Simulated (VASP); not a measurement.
# PbS: molecular dynamics at constant enthalpy

PbS, Fm-3m (no. 225), 8 atoms in the cell. PBE, molecular dynamics; PAW potentials Pb, S (PBE set).

Ensemble: NpH; Starting temperature (K): 1800; Target pressure (GPa): 2.

## Input

INCAR:
```
GGA = PE
PREC = Normal
ENCUT = 340
EDIFF = 1E-5
NELMIN = 4
NELM = 60
ALGO = Normal
LREAL = Auto
LASPH = True
ISMEAR = 0
SIGMA = 0.05
ISYM = 0
LWAVE = False
LCHARG = False
IBRION = 0
NSW = 100
POTIM = 2.0
TEBEG = 1800
ISIF = 3
MDALGO = 3
LANGEVIN_GAMMA = 0 0
LANGEVIN_GAMMA_L = 0
PMASS = 50
PSTRESS = 20
RANDOM_SEED = 970805 0 0
KPAR = 4
```

KPOINTS:
```
k-points
0
Monkhorst-Pack
  2 2 2
```

POSCAR:
```
PbS
1.0
    5.9315000000      0.0000000000      0.0000000000
    0.0000000000      5.9315000000      0.0000000000
    0.0000000000      0.0000000000      5.9315000000
Pb S
4 4
Direct
    0.0000000000      0.0000000000      0.0000000000
    0.0000000000      0.5000000000      0.5000000000
    0.5000000000      0.0000000000      0.5000000000
    0.5000000000      0.5000000000      0.0000000000
    0.5000000000      0.0000000000      0.0000000000
    0.5000000000      0.5000000000      0.5000000000
    0.0000000000      0.0000000000      0.5000000000
    0.0000000000      0.5000000000      0.0000000000
```

Commands:
```
cat potpaw_PBE.64/Pb/POTCAR potpaw_PBE.64/S/POTCAR > POTCAR
mpirun -np 4 vasp_std > vasp.out
```

## Result

- Mean volume (Å³/atom): 25.687
- Mean temperature (K): 815
- Mean lengths of the cell vectors (Å): 5.856, 5.892, 5.984
- Mean pressure (GPa): 1.48
- Electronic steps per ionic step after the first: 4.2

REPORT:
```
MDALGO =   3
        LANGEVIN_GAMMA =     0.000    0.000
      LANGEVIN_GAMMA_L =     0.000
               SCALING =       0
                 CNEXP =     9.000   14.000
                 PMASS =    50.00000
   LATTICE_CONSTRAINTS =   T T T (X,Y,Z) = 9 degree(s) of freedom
           RANDOM_SEED =            970805                0                0

   original number of atomic DOF:         24
   number of independent constraints:      0
   number of active DOF:                  24

========================================
         MD step No.       1
========================================

  Atomic velocities initialized by STEP_tb

  Lattice velocities initialized by STEP_tb

   p_b>     20.000     -8.575      9.527      0.952

   t_b>   1800.000   1798.931    718.842   1504.361

  >Energies
                    E_tot             E_pot             E_kin               EPS                ES
   e_b>   -0.32591253E+02   -0.34730257E+02    0.21390039E+01    0.00000000E+00    0.00000000E+00

           RANDOM_SEED =            970805              132                0

[... steps left out ...]

========================================
         MD step No.     100
========================================

   p_b>     20.000     11.829      6.231     18.060

   t_b>   1800.000   1137.257    653.038   1005.197

  >Energies
                    E_tot             E_pot             E_kin               EPS                ES
   e_b>   -0.32591060E+02   -0.34020318E+02    0.14292579E+01    0.00000000E+00    0.00000000E+00

           RANDOM_SEED =            970805             6666                0
```

OSZICAR:
```
N       E                     dE             d eps       ncg     rms          rms(c)
DAV:   1     0.175774434931E+03    0.17577E+03   -0.11884E+04   200   0.925E+02
DAV:   2    -0.197536285207E+02   -0.19553E+03   -0.19177E+03   262   0.180E+02
DAV:   3    -0.381966617905E+02   -0.18443E+02   -0.18395E+02   212   0.633E+01
DAV:   4    -0.388468849460E+02   -0.65022E+00   -0.64954E+00   296   0.121E+01
DAV:   5    -0.388545713573E+02   -0.76864E-02   -0.76842E-02   239   0.152E+00    0.176E+01
DAV:   6    -0.372933444853E+02    0.15612E+01   -0.51963E+00   208   0.821E+00    0.107E+01
DAV:   7    -0.373426555094E+02   -0.49311E-01   -0.13431E+00   286   0.412E+00    0.593E+00
DAV:   8    -0.373325114205E+02    0.10144E-01   -0.10426E-01   240   0.131E+00    0.196E+00
DAV:   9    -0.373349235016E+02   -0.24121E-02   -0.58805E-03   255   0.441E-01    0.637E-01
DAV:  10    -0.373351747062E+02   -0.25120E-03   -0.78594E-04   256   0.145E-01    0.198E-01
DAV:  11    -0.373352913337E+02   -0.11663E-03   -0.71351E-04   302   0.114E-01    0.115E-01
DAV:  12    -0.373352888320E+02    0.25016E-05   -0.47486E-05   240   0.318E-02
[... left out ...]
     97 T=  1031. E= -.32591301E+02 F= -.34057919E+02 E0= -.34057919E+02  EK= 0.14666E+01 SP= 0.00E+00 SK= 0.00E+00
     99 T=  1017. E= -.32591134E+02 F= -.34037790E+02 E0= -.34037790E+02  EK= 0.14467E+01 SP= 0.00E+00 SK= 0.00E+00
[... last step whole ...]
       N       E                     dE             d eps       ncg     rms          rms(c)
DAV:   1    -0.365611589064E+02    0.19554E-01   -0.18641E-02   359   0.184E+00    0.125E-01
DAV:   2    -0.365608232154E+02    0.33569E-03   -0.98951E-04   248   0.166E-01    0.812E-02
DAV:   3    -0.365605789635E+02    0.24425E-03   -0.74815E-04   262   0.127E-01    0.349E-02
DAV:   4    -0.365605756423E+02    0.33212E-05   -0.78366E-05   256   0.470E-02
    100 T=  1005. E= -.32591060E+02 F= -.34020318E+02 E0= -.34020318E+02  EK= 0.14293E+01 SP= 0.00E+00 SK= 0.00E+00
```

Limits: 200 fs of 8 atoms are too short for converged averages.

VASP 6.6.1 took 163 s on 4 cores (Intel Xeon Platinum 8488C (Sapphire Rapids)), a shared host.
